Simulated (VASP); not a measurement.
# SrSbO3 (Pm-3m) in VASP: a series of runs

SrSbO3 is run at these levels: PBEsol; tasks: single point.

Everything below comes from runs of VASP 6.6.1. Logs are shortened: lines on timing, memory, paths and dates and some standing lists are left out, and cuts for length are marked.

### Step 1. The cell of the first run

It takes space group Pm-3m (No. 221, cubic). The conventional cell has a = 4.209 Å, b = 4.209 Å, c = 4.209 Å, α = 90.00°, β = 90.00°, γ = 90.00°. Within 3.9 Å of Sr (site symmetry m-3m) lie 12 O at 2.98 Å and 8 Sb at 3.64 Å. Within 2.8 Å of Sb (site symmetry m-3m) lie 6 O at 2.10 Å. O (site symmetry 4/mmm) has 2 Sb at 2.10 Å within 2.8 Å.

### Step 2. Single point, PBEsol

The input, INCAR:

```
SYSTEM = SrSbO3
  ALGO = Normal
  EDIFF = 1E-6
  ENCUT = 520
  GGA = PS
  ISIF = 2
  ISMEAR = -1
  LASPH = .TRUE.
  LCHARG = .FALSE.
  LREAL = .FALSE.
  LWAVE = .FALSE.
  NBANDS = 24
  NELM = 100
  PREC = Accurate
  SIGMA = 0.1
```

The input, KPOINTS:

```
k-points
0
G
  6 6 6
  0 0 0
```

The input, POSCAR:

```
SrSbO3
1.0
    4.2086720000      0.0000000000      0.0000000000
    0.0000000000      4.2086720000      0.0000000000
    0.0000000000      0.0000000000      4.2086720000
Sr Sb O
1 1 3
Direct
    0.0000000000      0.0000000000      0.0000000000
    0.5000000000      0.5000000000      0.5000000000
    0.5000000000      0.5000000000      0.0000000000
    0.5000000000      0.0000000000      0.5000000000
    0.0000000000      0.5000000000      0.5000000000
```

Potentials or basis: VASP PAW PBE potentials, release 64 (Sr_sv, Sb, O).

On the command line:

```
cat potpaw_PBE.64/Sr_sv/POTCAR potpaw_PBE.64/Sb/POTCAR potpaw_PBE.64/O/POTCAR > POTCAR
mpirun -np 1 vasp_std > vasp.out
```

OUTCAR:

```text
SYSTEM = SrSbO3
   EDIFF = 1E-6
   ENCUT = 520
   GGA = PS
   ISIF = 2
   ISMEAR = -1
   LASPH = .TRUE.
   LREAL = .FALSE.
   NELM = 100
   PREC = Accurate

 ion  position               nearest neighbor table
   1  0.000  0.000  0.000-   3 2.98   4 2.98   5 2.98   4 2.98   5 2.98   3 2.98   5 2.98   5 2.98
                             3 2.98   4 2.98   4 2.98   3 2.98   2 3.64   2 3.64   2 3.64   2 3.64
   2  0.500  0.500  0.500-   3 2.10   4 2.10   5 2.10   3 2.10   4 2.10   5 2.10   1 3.64   1 3.64
                             1 3.64   1 3.64   1 3.64   1 3.64   1 3.64   1 3.64
   3  0.500  0.500  0.000-   2 2.10   2 2.10   1 2.98   1 2.98   1 2.98   1 2.98
   4  0.500  0.000  0.500-   2 2.10   2 2.10   1 2.98   1 2.98   1 2.98   1 2.98
   5  0.000  0.500  0.500-   2 2.10   2 2.10   1 2.98   1 2.98   1 2.98   1 2.98

  LATTYP: Found a simple cubic cell.
 ALAT       =     4.2086720000

  Lattice vectors:

 A1 = (   4.2086720000,   0.0000000000,   0.0000000000)
 A2 = (   0.0000000000,   4.2086720000,   0.0000000000)
 A3 = (   0.0000000000,   0.0000000000,   4.2086720000)

Analysis of symmetry for initial positions (statically):
=====================================================================
 Subroutine PRICEL returns:
 Original cell was already a primitive cell.

 Routine SETGRP: Setting up the symmetry group for a
 simple cubic supercell.

 Subroutine GETGRP returns: Found 48 space group operations
 (whereof 48 operations were pure point group operations)
 out of a pool of 48 trial point group operations.

The static configuration has the point symmetry O_h .

Analysis of symmetry for dynamics (positions and initial velocities):
=====================================================================
 Subroutine PRICEL returns:
 Original cell was already a primitive cell.

 Routine SETGRP: Setting up the symmetry group for a
 simple cubic supercell.

 Subroutine GETGRP returns: Found 48 space group operations
 (whereof 48 operations were pure point group operations)
 out of a pool of 48 trial point group operations.

The dynamic configuration has the point symmetry O_h .

 Subroutine INISYM returns: Found 48 space group operations
 (whereof 48 operations are pure point group operations),
 and found     1 'primitive' translations

----------------------------------------------------------------------------------------

                                     Primitive cell

  volume of cell :      74.5479

  direct lattice vectors                    reciprocal lattice vectors
     4.208672000  0.000000000  0.000000000     0.237604641  0.000000000  0.000000000
     0.000000000  4.208672000  0.000000000     0.000000000  0.237604641  0.000000000
     0.000000000  0.000000000  4.208672000     0.000000000  0.000000000  0.237604641

  length of vectors
     4.208672000  4.208672000  4.208672000     0.237604641  0.237604641  0.237604641

  position of ions in fractional coordinates (direct lattice)
     0.000000000  0.000000000  0.000000000
     0.500000000  0.500000000  0.500000000
     0.500000000  0.500000000  0.000000000
     0.500000000  0.000000000  0.500000000
     0.000000000  0.500000000  0.500000000

  ion indices of the primitive-cell ions
   primitive index   ion index
                 1           1
                 2           2
                 3           3
                 4           4
                 5           5

----------------------------------------------------------------------------------------

 KPOINTS: k-points

Automatic generation of k-mesh.
 Grid dimensions read from file:
 generate k-points for:    6    6    6

 Generating k-lattice:

  Cartesian coordinates                     Fractional coordinates (reciprocal lattice)
     0.039600774  0.000000000  0.000000000     0.166666667  0.000000000  0.000000000
     0.000000000  0.039600774  0.000000000     0.000000000  0.166666667  0.000000000
     0.000000000  0.000000000  0.039600774     0.000000000  0.000000000  0.166666667

  Length of vectors
     0.039600774  0.039600774  0.039600774

  Shift w.r.t. Gamma in fractional coordinates (k-lattice)
     0.000000000  0.000000000  0.000000000

 Subroutine IBZKPT returns following result:
 ===========================================

 Found     20 irreducible k-points:

 Following reciprocal coordinates:
            Coordinates               Weight
  0.000000  0.000000  0.000000      1.000000
  0.166667  0.000000  0.000000      6.000000
  0.333333  0.000000  0.000000      6.000000
  0.500000  0.000000  0.000000      3.000000
  0.166667  0.166667  0.000000     12.000000
  0.333333  0.166667  0.000000     24.000000
[... 12 lines left out ...]
  0.500000  0.500000  0.333333      6.000000
  0.500000  0.500000  0.500000      1.000000
   k-points           NKPTS =     20   k-points in BZ     NKDIM =     20   number of bands    NBANDS=     24
   number of dos      NEDOS =    301   number of ions     NIONS =      5
   total plane-waves  NPLWV =  32768
   dimension x,y,z NGX =    32 NGY =   32 NGZ =   32
   dimension x,y,z NGXF=    64 NGYF=   64 NGZF=   64
   ions per type =               1   1   3
   NGX,Y,Z   is equivalent  to a cutoff of  12.64, 12.64, 12.64 a.u.
   NGXF,Y,Z  is equivalent  to a cutoff of  25.28, 25.28, 25.28 a.u.
 SYSTEM =  SrSbO3
   PREC   = accura    normal or accurate (medium, high low for compatibility)
   ISTART =      0    job   : 0-new  1-cont  2-samecut
   ICHARG =      2    charge: 1-file 2-atom 10-const
   ISPIN  =      1    spin polarized calculation?
   LNONCOLLINEAR =      F non collinear calculations
   LSORBIT =      F    spin-orbit coupling
   LASPH  =      T    aspherical Exc in radial PAW
   ENCUT  =  520.0 eV  38.22 Ry    6.18 a.u.   7.83  7.83  7.83*2*pi/ulx,y,z
   NELM   =    100;   NELMIN=  2; NELMDL= -5     # of ELM steps
   EDIFF  = 0.1E-05   stopping-criterion for ELM
   LREAL  =      F    real-space projection
   EDIFFG = 0.1E-04   stopping-criterion for IOM
   NSW    =      0    number of steps for IOM
   IBRION =     -1    ionic relax: 0-MD 1-quasi-New 2-CG
   NFREE  =      0    steps in history (QN), initial steepest desc. (CG)
   ISIF   =      2    stress and relaxation
   ISYM   =      2    0-nonsym 1-usesym 2-fastsym
   POTIM  = 0.5000    time-step for ionic-motion
   TEBEG  =    0.0;   TEEND  =   0.0 temperature during run
   PSTRESS=    0.0 pullay stress
   NELECT =      33.0000    total number of electrons
   NUPDOWN=      -1.0000    fix difference up-down
   EMIN   =  10.00;   EMAX   =-10.00  energy-range for DOS
   EFERMI =   0.00;   METHOD = LEGACY
   ISMEAR =    -1;   SIGMA  =   0.10  broadening in eV -4-tet -1-fermi 0-gaus
   EFERMI_NEDOS =   21; number of points for ismear=-14 and -15
   IALGO  =     38    algorithm
   IMIX   =      4    mixing-type and parameters
     AMIX     =   0.40;   BMIX     =  1.00
     AMIX_MAG =   1.60;   BMIX_MAG =  1.00
  volume/ion in A,a.u.               =      14.91       100.61
  Fermi-wavevector in a.u.,A,eV,Ry     =   1.247674  2.357762 21.180053  1.556690
  Thomas-Fermi vector in A             =   2.381795
   LORBIT       =      0    0 simple, 1 ext, 2 COOP (PROOUT), +10 PAW based schemes
   GGA     = PS    functional components
   LHFCALC =     F    Hartree Fock is set to
   AEXX    =    0.0000 exact exchange contribution
   IVDW    =     0    specifies the selected vdW correction
   LEPSILON=     F    determine dielectric tensor
   LRPA    =     F    only Hartree local field effects (RPA)
 non-spin polarized calculation
  energy-cutoff  :      520.00
  volume of cell :       74.55
 maximum number of plane-waves:      2028
 NGX is ok and might be reduce to    32
   NGX = 15   NGY = 15   NGZ = 15

 number of electron      32.9999994 magnetization

 Free energy of the ion-electron system (eV)
  ---------------------------------------------------
  ext. energy  EPLUGINS =         0.00000000
  ---------------------------------------------------
  free energy    TOTEN  =       -32.12879365 eV

  energy without entropy =      -32.09441452  energy(sigma->0) =      -32.11160408

 E-fermi :   6.4044     XC(G=0): -10.5619

 val. band max:        6.3430858349   @ k =   0.3333   0.3333   0.0000
 cond. band min:       6.4147379122   @ k =   0.3333   0.3333   0.1667
 fundamental gap:      0.0716520772
 Fermi energy:         6.4043738761

 k-point     1 :       0.0000    0.0000    0.0000
  band No.  band energies     occupation
      1     -29.6984      2.00000
      2     -14.2033      2.00000
      3     -12.0058      2.00000
      4     -12.0058      2.00000
      5     -11.6623      2.00000
      6     -11.6623      2.00000
[... 16 lines left out ...]
     23      10.3345      0.00000
     24      14.5571      0.00000

 k-point     2 :       0.1667    0.0000    0.0000
  band No.  band energies     occupation
      1     -29.6966      2.00000
      2     -14.1450      2.00000
      3     -12.2619      2.00000
      4     -12.0006      2.00000
      5     -11.6557      2.00000
      6     -11.6557      2.00000
[... 16 lines left out ...]
     23      10.6233      0.00000
     24      13.9476      0.00000

 k-point     3 :       0.3333    0.0000    0.0000
  band No.  band energies     occupation
      1     -29.6928      2.00000
      2     -14.0017      2.00000
      3     -12.6311      2.00000
      4     -11.9902      2.00000
      5     -11.6423      2.00000
      6     -11.6423      2.00000
[... 16 lines left out ...]
     23      11.2148      0.00000
     24      12.4940      0.00000
[... 406 lines left out ...]
 k-point    19 :       0.5000    0.5000    0.3333
  band No.  band energies     occupation
      1     -29.6794      2.00000
      2     -12.8578      2.00000
      3     -12.8578      2.00000
      4     -12.8245      2.00000
      5     -11.7305      2.00000
      6     -11.6731      2.00000
[... 16 lines left out ...]
     23      12.1310      0.00000
     24      12.1311      0.00000

 k-point    20 :       0.5000    0.5000    0.5000
  band No.  band energies     occupation
      1     -29.6778      2.00000
      2     -12.7773      2.00000
      3     -12.7773      2.00000
      4     -12.7773      2.00000
      5     -11.7678      2.00000
      6     -11.7678      2.00000
[... 16 lines left out ...]
     23      12.1312      0.00000
     24      12.1402      0.00000

------------------------ aborting loop because EDIFF is reached ----------------------------------------

  FORCE on cell =-STRESS in cart. coord.  units (eV):
  Direction    XX          YY          ZZ          XY          YZ          ZX
  --------------------------------------------------------------------------------------
  -------------------------------------------------------------------------------------
  Total       -1.6959336     -1.6959336     -1.6959336      0.0000000      0.0000000      0.0000000
  in kB      -36.4488793    -36.4488793    -36.4488793      0.0000000      0.0000000      0.0000000
  external PRESSURE =     -36.4488793 kB  Pullay stress =       0.0000000 kB

 VOLUME and BASIS-vectors are now :
 -----------------------------------------------------------------------------
  energy-cutoff  :      520.00
  volume of cell :       74.55
      direct lattice vectors                 reciprocal lattice vectors
     4.208672000  0.000000000  0.000000000     0.237604641  0.000000000  0.000000000
     0.000000000  4.208672000  0.000000000     0.000000000  0.237604641  0.000000000
     0.000000000  0.000000000  4.208672000     0.000000000  0.000000000  0.237604641

 POSITION                                       TOTAL-FORCE (eV/Angst)
 -----------------------------------------------------------------------------------
      0.00000      0.00000      0.00000         0.000000      0.000000      0.000000
      2.10434      2.10434      2.10434         0.000000      0.000000      0.000000
      2.10434      2.10434      0.00000         0.000000      0.000000      0.000000
      2.10434      0.00000      2.10434         0.000000      0.000000      0.000000
      0.00000      2.10434      2.10434         0.000000      0.000000      0.000000
 -----------------------------------------------------------------------------------
    total drift:                                0.000000     -0.000000     -0.000000

  FREE ENERGIE OF THE ION-ELECTRON SYSTEM (eV)
  ---------------------------------------------------
  free  energy   TOTEN  =       -32.1287936470 eV

  energy  without entropy=      -32.0944145181  energy(sigma->0) =      -32.11160408
```

Run time: 15 s. Hardware: 1 thread of Intel Xeon Platinum 8488C (Sapphire Rapids), shared host; peak memory 0.19 GiB.

What came out:

| Quantity | Value |
| --- | --- |
| Free energy | -32.1288 eV |
| Pressure | -3.6 GPa |
| Band gap on the k mesh | zero (an odd number of electrons rules out a gap without spin polarisation) |

Levels at points of the mesh, in eV from the Fermi level:
| k point | band 14 | band 15 | band 16 | band 17 | band 18 | band 19 |
| --- | --- | --- | --- | --- | --- | --- |
| (0.00, 0.00, 0.00) | -3.70 | -3.60 | -3.60 | -3.60 | 2.12 | 2.24 |
| (0.50, 0.00, 0.00) | -4.04 | -3.86 | -3.86 | -0.20 | 3.36 | 3.70 |
| (0.50, 0.50, 0.00) | -4.37 | -4.20 | -2.82 | 1.95 | 3.46 | 3.46 |
| (0.50, 0.50, 0.50) | -2.76 | -2.76 | -2.76 | 1.43 | 1.43 | 1.43 |

Caveat: the cell stands under tension; the PAW data sets were made with another functional, which shifts forces and pressure a little; spin-orbit coupling is left out, which moves the levels of the heavy elements; an odd number of electrons without spin polarisation forces a metal; a magnetic or distorted state may lie lower.

(Continued in part 2 of 2.)

The gap in the log of VASP goes by the Fermi energy; the results here count the filled bands.